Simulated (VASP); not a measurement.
# YAl3 (P6_3/mmc) in VASP: notebook, part 2 of 2

VASP 6.6.1. Earlier steps stand in the parts before.

### 3 Relaxation of cell and atoms, PBE

This run uses another cell than the first one, of 19.53 Å³/atom, 0.994 times its volume.

File INCAR:

```
PREC = Accurate
ENCUT = 600
EDIFF = 1E-6
ISMEAR = 0
SIGMA = 0.1
LREAL = False
LASPH = True
NELM = 100
ALGO = Normal
ISIF = 3
LWAVE = False
LCHARG = False
GGA = PE
IBRION = 2
NSW = 60
EDIFFG = -0.04
```

File KPOINTS:

```
Automatic mesh
0
Gamma
  3 3 4
```

File POSCAR:

```
YAl3
1.0
    6.2658480000      0.0000000000      0.0000000000
   -3.1329240000      5.4263830000      0.0000000000
    0.0000000000      0.0000000000      4.5946430000
Y Al
2 6
Direct
    0.3333330000      0.6666670000      0.7500000000
    0.6666670000      0.3333330000      0.2500000000
    0.1452060000      0.2904130000      0.2500000000
    0.7095870000      0.8547940000      0.2500000000
    0.1452060000      0.8547940000      0.2500000000
    0.8547940000      0.7095870000      0.7500000000
    0.2904130000      0.1452060000      0.7500000000
    0.8547940000      0.1452060000      0.7500000000
```

Potentials or basis: VASP PAW PBE potentials, release 64 (Y_sv, Al).

On the command line:

```sh
cat potpaw_PBE.64/Y_sv/POTCAR potpaw_PBE.64/Al/POTCAR > POTCAR
mpirun -np 1 vasp_std > vasp.out
```

OUTCAR:

```text
PREC = Accurate
   ENCUT = 600
   EDIFF = 1E-6
   ISMEAR = 0
   LREAL = False
   LASPH = True
   NELM = 100
   ISIF = 3
   GGA = PE
   IBRION = 2
   NSW = 60
   EDIFFG = -0.04

 ion  position               nearest neighbor table
   1  0.333  0.667  0.750-   3 3.07   3 3.07   4 3.07   4 3.07   5 3.07   5 3.07   7 3.14   6 3.14
                             8 3.14   8 3.14   7 3.14   6 3.14   2 4.29   2 4.29   2 4.29   2 4.29
   2  0.667  0.333  0.250-   6 3.07   6 3.07   7 3.07   7 3.07   8 3.07   8 3.07   4 3.14   3 3.14
                             5 3.14   5 3.14   4 3.14   3 3.14   1 4.29   1 4.29   1 4.29   1 4.29
   3  0.145  0.290  0.250-   4 2.73   5 2.73   8 2.79   8 2.79   7 2.79   7 2.79   1 3.07   1 3.07
                             2 3.14   2 3.14
   4  0.710  0.855  0.250-   3 2.73   5 2.73   8 2.79   8 2.79   6 2.79   6 2.79   1 3.07   1 3.07
                             2 3.14   2 3.14
   5  0.145  0.855  0.250-   3 2.73   4 2.73   7 2.79   7 2.79   6 2.79   6 2.79   1 3.07   1 3.07
                             2 3.14   2 3.14
   6  0.855  0.710  0.750-   7 2.73   8 2.73   5 2.79   5 2.79   4 2.79   4 2.79   2 3.07   2 3.07
                             1 3.14   1 3.14
   7  0.290  0.145  0.750-   6 2.73   8 2.73   5 2.79   5 2.79   3 2.79   3 2.79   2 3.07   2 3.07
                             1 3.14   1 3.14
   8  0.855  0.145  0.750-   6 2.73   7 2.73   4 2.79   4 2.79   3 2.79   3 2.79   2 3.07   2 3.07
                             1 3.14   1 3.14

  LATTYP: Found a hexagonal cell.
[... 179 lines left out ...]
  ext. energy  EPLUGINS =         0.00000000
  ---------------------------------------------------
  free energy    TOTEN  =       -38.83839885 eV

  energy without entropy =      -38.82957643  energy(sigma->0) =      -38.83398764

------------------------ aborting loop because EDIFF is reached ----------------------------------------

  FORCE on cell =-STRESS in cart. coord.  units (eV):
  Direction    XX          YY          ZZ          XY          YZ          ZX
  --------------------------------------------------------------------------------------
  -------------------------------------------------------------------------------------
  Total        2.2762284      2.2762280     -2.1502657      0.0000000     -0.0000000      0.0000000
  in kB       23.3444881     23.3444834    -22.0526431      0.0000000     -0.0000000      0.0000000
  external PRESSURE =       8.2121095 kB  Pullay stress =       0.0000000 kB
[... 197 lines left out ...]
--------------------------------------- Ionic step        6  -------------------------------------------

 number of electron      40.0000000 magnetization

 Free energy of the ion-electron system (eV)
  ---------------------------------------------------
  ext. energy  EPLUGINS =         0.00000000
  ---------------------------------------------------
  free energy    TOTEN  =       -38.92191076 eV

  energy without entropy =      -38.91395953  energy(sigma->0) =      -38.91793514

 E-fermi :   6.0699     XC(G=0): -10.0995

 val. band max:        5.8905974181   @ k =   0.3333   0.3333   0.0000
 cond. band min:       6.1522918828   @ k =   0.0000   0.0000   0.0000
 fundamental gap:      0.2616944647
 Fermi energy:         6.0699264375

 k-point     1 :       0.0000    0.0000    0.0000
  band No.  band energies     occupation
      1     -36.0407      2.00000
      2     -36.0339      2.00000
      3     -16.1387      2.00000
      4     -16.1386      2.00000
      5     -16.1314      2.00000
      6     -16.0909      2.00000
[... 276 lines left out ...]
  FREE ENERGIE OF THE ION-ELECTRON SYSTEM (eV)
  ---------------------------------------------------
  free  energy   TOTEN  =       -38.9219107602 eV

  energy  without entropy=      -38.9139595253  energy(sigma->0) =      -38.91793514

 reached required accuracy - stopping structural energy minimisation
```

Wall time 2.2 min (1 thread of AMD EPYC 9R45 (Zen 5), shared host); peak memory 0.3 GiB.

Results:

```
Free energy                            : -38.9219 eV
Relaxed volume                         : 19.61 Å³/atom
Relaxed cell                           : a = 6.314 Å, b = 6.314 Å, c = 4.543 Å, α = 90.00°, β = 90.00°, γ = 120.00°
Space group after relaxing (to 0.05 Å) : P6_3/mmc (No. 194)
Energy gained by relaxing              : 10.4 meV/atom
Ionic steps                            : 6
Pressure after relaxing                : 0.1 GPa
Largest force after relaxing           : 0.026 eV/Å
Band gap on the k mesh                 : none (metal or under the smearing width)
```

Forces in eV/Å, atoms in the order of the input:
```
Y    0.000  0.000  0.000
Y    0.000  0.000  0.000
Al   0.000  0.026  0.000
Al  -0.022 -0.013  0.000
Al   0.022 -0.013  0.000
Al   0.000 -0.026  0.000
Al   0.022  0.013  0.000
Al  -0.022  0.013  0.000
```

Stress tensor (GPa, compression positive):
```
0.05 0.00 0.00
0.00 0.05 0.00
0.00 0.00 0.30
```

The path:
| step | energy change (eV) | largest force (eV/Å) | pressure (GPa) | volume (Å³) |
| --- | --- | --- | --- | --- |
| 1 | 0.0000 | 0.4864 | 0.82 | 156.22 |
| 2 | -0.0756 | 0.0791 | -0.41 | 158.46 |
| 3 | -0.0757 | 0.0887 | -0.39 | 158.40 |
| 4 | -0.0798 | 0.0656 | 0.02 | 157.38 |
| 5 | -0.0807 | 0.0493 | 0.32 | 156.68 |
| 6 | -0.0835 | 0.0258 | 0.14 | 156.85 |

Final structure:
```yaml
crystal:
  lattice:
    - [6.31388, 0.00000, 0.00000]
    - [-3.15694, 5.46798, 0.00000]
    - [0.00000, 0.00000, 4.54308]
  atoms:
    - { symbol: Y, position: [0.33333, 0.66667, 0.75000] }
    - { symbol: Y, position: [0.66667, 0.33333, 0.25000] }
    - { symbol: Al, position: [0.14861, 0.29723, 0.25000] }
    - { symbol: Al, position: [0.70277, 0.85139, 0.25000] }
    - { symbol: Al, position: [0.14861, 0.85139, 0.25000] }
    - { symbol: Al, position: [0.85139, 0.70277, 0.75000] }
    - { symbol: Al, position: [0.29723, 0.14861, 0.75000] }
    - { symbol: Al, position: [0.85139, 0.14861, 0.75000] }
```

Levels at points of the mesh, in eV from the Fermi level:
```
           k point  band 17  band 18  band 19  band 20  band 21  band 22  band 23  band 24
(0.00, 0.00, 0.00)    -1.30    -0.29    -0.29     0.08     0.08     0.80     0.80     1.47
(0.00, 0.00, 0.50)    -2.07    -2.07    -2.07    -2.07     1.23     1.23     2.94     2.94
```

Caveat: the k mesh is coarse (spacing up to 0.39 Å⁻¹), so the values aren't converged.

### 4 Single point, PBE

This run uses another cell than the first one, of 19.53 Å³/atom, 0.994 times its volume.

File INCAR:

```
PREC = Accurate
ENCUT = 520
EDIFF = 1E-6
ISMEAR = 0
SIGMA = 0.1
LREAL = False
LASPH = True
NELM = 100
ALGO = Normal
ISIF = 2
LWAVE = False
LCHARG = False
GGA = PE
NBANDS = 30
```

KPOINTS is that of step 3.

POSCAR is that of step 3.

On the command line:

```sh
cat potpaw_PBE.64/Y_sv/POTCAR potpaw_PBE.64/Al/POTCAR > POTCAR
mpirun -np 1 vasp_std > vasp.out
```

Wall time 32 s (1 thread of AMD EPYC 9R45 (Zen 5), shared host); peak memory 0.24 GiB.

The run converged. Its results:

```yaml
Free_energy: -38.8378 eV
Pressure: 0.8 GPa
Largest_force: 0.486 eV/Å
Band_gap_on_the_k_mesh: none (metal or under the smearing width)
```

Forces on the atoms (eV/Å):
```
Y    0.000  0.000  0.000
Y    0.000  0.000  0.000
Al   0.000  0.486  0.000
Al  -0.421 -0.243  0.000
Al   0.421 -0.243  0.000
Al   0.000 -0.486  0.000
Al   0.421  0.243  0.000
Al  -0.421  0.243  0.000
```

Stress tensor (GPa, compression positive):
```
 2.33  0.00  0.00
 0.00  2.33  0.00
 0.00  0.00 -2.21
```

Levels at points of the mesh, in eV from the Fermi level:
```
           k point  band 18  band 19  band 20  band 21  band 22  band 23
(0.00, 0.00, 0.00)    -0.38    -0.38     0.09     0.09     0.63     0.63
(0.00, 0.00, 0.50)    -2.02    -2.02    -2.02     1.28     1.28     2.88
```

Caveat: the k mesh is coarse (spacing up to 0.39 Å⁻¹), so the values aren't converged.

### 5 Summary

```csv
task,cell,cutoff (eV),gap on the mesh (eV),pressure (GPa),largest force (eV/Å)
single point,"P6_3/mmc, 19.64 Å³/atom",520,none,-0.1,0.01
relaxation of cell and atoms,relaxed,600,none,0.1,0.03
single point,"P6_3/mmc, 19.53 Å³/atom",520,none,0.8,0.49
```

Alike in all rows: level PBE; potentials or basis VASP PAW PBE potentials, release 64 (Y_sv, Al); no spin polarisation; k mesh 3 × 3 × 4; smearing gaussian 0.1 eV; the mesh is coarse, so values aren't converged.

Caveats: all runs use coarse meshes.

Absolute energies hang on the potentials; compare differences alone.
